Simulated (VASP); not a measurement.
# RuN2 (Pnnm) in VASP: single point with r2SCAN

Aim: the single point of RuN2 with r2SCAN.

All numbers are computed with VASP 6.6.1; they aren't measurements. Logs are shortened: lines on timing, memory, paths and dates and some standing lists are left out, and cuts for length are marked.

### 1 The cell of the first run

It takes space group Pnnm (No. 58, orthorhombic). The conventional cell has a = 4.113 Å, b = 4.931 Å, c = 2.717 Å, α = 90.00°, β = 90.00°, γ = 90.00°. Within 2.7 Å of Ru (site symmetry 2/m) lie 6 N at 2.08 to 2.12 Å. Within 1.8 Å of N (site symmetry m) lie 1 N at 1.34 Å.

### 2 Single point, r2SCAN

Contents of POSCAR:

```
RuN2
1.0
    4.1132220000      0.0000000000      0.0000000000
    0.0000000000      4.9313010000      0.0000000000
    0.0000000000      0.0000000000      2.7170920000
Ru N
2 4
Direct
    0.0000000000      0.0000000000      0.0000000000
    0.5000000000      0.5000000000      0.5000000000
    0.3793930000      0.9088430000      0.5000000000
    0.1206070000      0.4088430000      0.0000000000
    0.6206070000      0.0911570000      0.5000000000
    0.8793930000      0.5911570000      0.0000000000
```

Contents of INCAR.step1:

```
ALGO = Normal ; EDIFF = 1E-4
ENCUT = 520 ; GGA = PE
ISMEAR = 1 ; LASPH = T
LCHARG = F ; LREAL = F
LWAVE = T ; NBANDS = 33
NELM = 60 ; PREC = Accurate
SIGMA = 0.05
```

Contents of INCAR.step2:

```
ALGO = Normal ; EDIFF = 1E-6
ENCUT = 520 ; ISIF = 2
ISMEAR = 1 ; ISTART = 1
LASPH = T ; LCHARG = F
LMIXTAU = T ; LREAL = F
LWAVE = F ; METAGGA = R2SCAN
NBANDS = 33 ; NELM = 60
PREC = Accurate ; SIGMA = 0.05
```

Contents of KPOINTS:

```
k-points
0
Gamma
  6 5 8
```

Potentials or basis: VASP PAW PBE potentials, release 64 (Ru_pv, N).

The run is started by

```console
$ cat potpaw_PBE.64/Ru_pv/POTCAR potpaw_PBE.64/N/POTCAR > POTCAR
$ cp INCAR.step1 INCAR
$ mpirun -np 1 vasp_std > vasp.out
$ cp INCAR.step2 INCAR
$ mpirun -np 1 vasp_std > vasp.out
```

OUTCAR:

```text
EDIFF = 1E-6
   ENCUT = 520
   ISIF = 2
   ISMEAR = 1
   ISTART = 1
   LASPH = T
   LREAL = F
   METAGGA = R2SCAN
   NELM = 60
   PREC = Accurate

 ion  position               nearest neighbor table
   1  0.000  0.000  0.000-   4 2.08   6 2.08   5 2.12   3 2.12   3 2.12   5 2.12
   2  0.500  0.500  0.500-   3 2.08   5 2.08   4 2.12   6 2.12   4 2.12   6 2.12
   3  0.379  0.909  0.500-   5 1.34   2 2.08   1 2.12   1 2.12
   4  0.121  0.409  0.000-   6 1.34   1 2.08   2 2.12   2 2.12
   5  0.621  0.091  0.500-   3 1.34   2 2.08   1 2.12   1 2.12
   6  0.879  0.591  0.000-   4 1.34   1 2.08   2 2.12   2 2.12

  LATTYP: Found a simple orthorhombic cell.
 ALAT       =     2.7170920000
 B/A-ratio  =     1.5138324356
 C/A-ratio  =     1.8149186704

  Lattice vectors:

 A1 = (   0.0000000000,   0.0000000000,   2.7170920000)
 A2 = (   4.1132220000,   0.0000000000,   0.0000000000)
 A3 = (   0.0000000000,   4.9313010000,   0.0000000000)

Analysis of symmetry for initial positions (statically):
=====================================================================
 Subroutine PRICEL returns:
 Original cell was already a primitive cell.

 Routine SETGRP: Setting up the symmetry group for a
 simple orthorhombic supercell.

 Subroutine GETGRP returns: Found  8 space group operations
 (whereof  4 operations were pure point group operations)
 out of a pool of  8 trial point group operations.

The static configuration has the point symmetry C_2h.
 The point group associated with its full space group is D_2h.

Analysis of symmetry for dynamics (positions and initial velocities):
=====================================================================
 Subroutine PRICEL returns:
 Original cell was already a primitive cell.

 Routine SETGRP: Setting up the symmetry group for a
 simple orthorhombic supercell.

 Subroutine GETGRP returns: Found  8 space group operations
 (whereof  4 operations were pure point group operations)
 out of a pool of  8 trial point group operations.

The dynamic configuration has the point symmetry C_2h.
 The point group associated with its full space group is D_2h.

 Subroutine INISYM returns: Found  8 space group operations
 (whereof  4 operations are pure point group operations),
 and found     1 'primitive' translations

----------------------------------------------------------------------------------------

                                     Primitive cell

[... 96 lines left out ...]
   ENCUT  =  520.0 eV  38.22 Ry    6.18 a.u.   7.65  9.17  5.05*2*pi/ulx,y,z
   NELM   =     60;   NELMIN=  2; NELMDL=  0     # of ELM steps
   EDIFF  = 0.1E-05   stopping-criterion for ELM
   LREAL  =      F    real-space projection
   EDIFFG = 0.1E-04   stopping-criterion for IOM
   NSW    =      0    number of steps for IOM
   IBRION =     -1    ionic relax: 0-MD 1-quasi-New 2-CG
   NFREE  =      0    steps in history (QN), initial steepest desc. (CG)
   ISIF   =      2    stress and relaxation
   ISYM   =      2    0-nonsym 1-usesym 2-fastsym
   POTIM  = 0.5000    time-step for ionic-motion
   TEBEG  =    0.0;   TEEND  =   0.0 temperature during run
   PSTRESS=    0.0 pullay stress
   NELECT =      48.0000    total number of electrons
   NUPDOWN=      -1.0000    fix difference up-down
   EMIN   =  10.00;   EMAX   =-10.00  energy-range for DOS
   EFERMI =   0.00;   METHOD = LEGACY
   ISMEAR =     1;   SIGMA  =   0.05  broadening in eV -4-tet -1-fermi 0-gaus
   EFERMI_NEDOS =   21; number of points for ismear=-14 and -15
   IALGO  =     38    algorithm
   IMIX   =      4    mixing-type and parameters
     AMIX     =   0.40;   BMIX     =  1.00
     AMIX_MAG =   1.60;   BMIX_MAG =  1.00
  volume/ion in A,a.u.               =       9.19        61.99
  Fermi-wavevector in a.u.,A,eV,Ry     =   1.563409  2.954414 33.256004  2.444247
  Thomas-Fermi vector in A             =   2.666184
   LORBIT       =      0    0 simple, 1 ext, 2 COOP (PROOUT), +10 PAW based schemes
   METAGGA = R2SCAN    functional components
   LHFCALC =     F    Hartree Fock is set to
   AEXX    =    0.0000 exact exchange contribution
   IVDW    =     0    specifies the selected vdW correction
   LEPSILON=     F    determine dielectric tensor
   LRPA    =     F    only Hartree local field effects (RPA)
 non-spin polarized calculation
 Methfessel and Paxton  Order N= 1 SIGMA  =   0.05
  energy-cutoff  :      520.00
  volume of cell :       55.11
 maximum number of plane-waves:      1506
 NGX is ok and might be reduce to    32
   NGX = 15   NGY = 19   NGZ = 11

 number of electron      48.0000007 magnetization

 Free energy of the ion-electron system (eV)
  ---------------------------------------------------
  ext. energy  EPLUGINS =         0.00000000
  ---------------------------------------------------
  free energy    TOTEN  =       -85.97675829 eV

  energy without entropy =      -85.97759244  energy(sigma->0) =      -85.97703634

 E-fermi :   9.1051     XC(G=0): -14.0727

 val. band max:        9.0688719919   @ k =   0.1667   0.2000   0.1250
 cond. band min:       9.1229112370   @ k =   0.0000   0.2000   0.3750
 fundamental gap:      0.0540392450
 Fermi energy:         9.1050806004

 k-point     1 :       0.0000    0.0000    0.0000
  band No.  band energies     occupation
      1     -34.8736      2.00000
      2     -34.8670      2.00000
      3     -34.8538      2.00000
      4     -34.8519      2.00000
      5     -34.6253      2.00000
      6     -34.5752      2.00000
[... 853 lines left out ...]
     32      18.2312      0.00000
     33      18.8684      0.00000

 [... further k-points ...]
[... 5 lines left out ...]
  --------------------------------------------------------------------------------------
  -------------------------------------------------------------------------------------
  Total       -2.9359774     -2.8445559     -1.1841106      0.0000000      0.0000000      0.0000000
  in kB      -85.3523124    -82.6945819    -34.4234870      0.0000000      0.0000000      0.0000000
  external PRESSURE =     -67.4901271 kB  Pullay stress =       0.0000000 kB

 VOLUME and BASIS-vectors are now :
 -----------------------------------------------------------------------------
  energy-cutoff  :      520.00
  volume of cell :       55.11
      direct lattice vectors                 reciprocal lattice vectors
     4.113222000  0.000000000  0.000000000     0.243118412  0.000000000  0.000000000
     0.000000000  4.931301000  0.000000000     0.000000000  0.202786242  0.000000000
     0.000000000  0.000000000  2.717092000     0.000000000  0.000000000  0.368040537

 POSITION                                       TOTAL-FORCE (eV/Angst)
 -----------------------------------------------------------------------------------
      0.00000      0.00000      0.00000         0.000000     -0.000000      0.000000
      2.05661      2.46565      1.35855         0.000000     -0.000000      0.000000
      1.56053      4.48178      1.35855        -0.066091      0.139709      0.000000
      0.49608      2.01613      0.00000         0.066091      0.139709      0.000000
      2.55269      0.44952      1.35855         0.066091     -0.139709      0.000000
      3.61714      2.91517      0.00000        -0.066091     -0.139709      0.000000
 -----------------------------------------------------------------------------------
    total drift:                               -0.000000     -0.000000     -0.000000

  FREE ENERGIE OF THE ION-ELECTRON SYSTEM (eV)
  ---------------------------------------------------
  free  energy   TOTEN  =       -85.9767582914 eV

  energy  without entropy=      -85.9775924357  energy(sigma->0) =      -85.97703634
```

OSZICAR.step1:

```text
N       E                     dE             d eps       ncg     rms          rms(c)
DAV:   1     0.478992692264E+03    0.47899E+03   -0.27320E+04  3968   0.153E+03
DAV:   2    -0.304181697903E+02   -0.50941E+03   -0.48262E+03  4471   0.455E+02
DAV:   3    -0.556891182198E+02   -0.25271E+02   -0.24519E+02  4764   0.105E+02
DAV:   4    -0.560711445398E+02   -0.38203E+00   -0.38115E+00  4546   0.127E+01
DAV:   5    -0.560805879209E+02   -0.94434E-02   -0.94389E-02  4874   0.174E+00    0.339E+01
DAV:   6    -0.547232130973E+02    0.13574E+01   -0.34955E+01  4789   0.516E+01    0.198E+01
DAV:   7    -0.497327757113E+02    0.49904E+01   -0.13077E+01  4596   0.361E+01    0.989E+00
DAV:   8    -0.497646707131E+02   -0.31895E-01   -0.15620E+00  4705   0.719E+00    0.316E+00
DAV:   9    -0.497474392005E+02    0.17232E-01   -0.61316E-02  4893   0.193E+00    0.637E-01
DAV:  10    -0.497470091940E+02    0.43001E-03   -0.14635E-02  4602   0.974E-01    0.334E-01
DAV:  11    -0.497464094542E+02    0.59974E-03   -0.20297E-03  4851   0.430E-01    0.120E-01
DAV:  12    -0.497463358729E+02    0.73581E-04   -0.39804E-04  4220   0.157E-01
   1 F= -.49746336E+02 E0= -.49746362E+02  d E =0.777193E-04
```

It took 3.6 min on 1 thread of AMD EPYC 9R14 (Zen 4), shared host; peak memory 0.2 GiB.

What came out:

| Item | Value |
| --- | --- |
| Free energy | -85.9768 eV |
| Pressure | -6.7 GPa |
| Largest force | 0.155 eV/Å |
| Band gap on the k mesh | zero (band 24 reaches 9.80 eV, above the bottom of band 25 at 8.86 eV) |

Forces in eV/Å, atoms in the order of the input:
```
Ru   0.000  0.000  0.000
Ru   0.000  0.000  0.000
N   -0.066  0.140  0.000
N    0.066  0.140  0.000
N    0.066 -0.140  0.000
N   -0.066 -0.140  0.000
```

Caveat: the PAW data sets were made with another functional, which shifts forces and pressure a little.
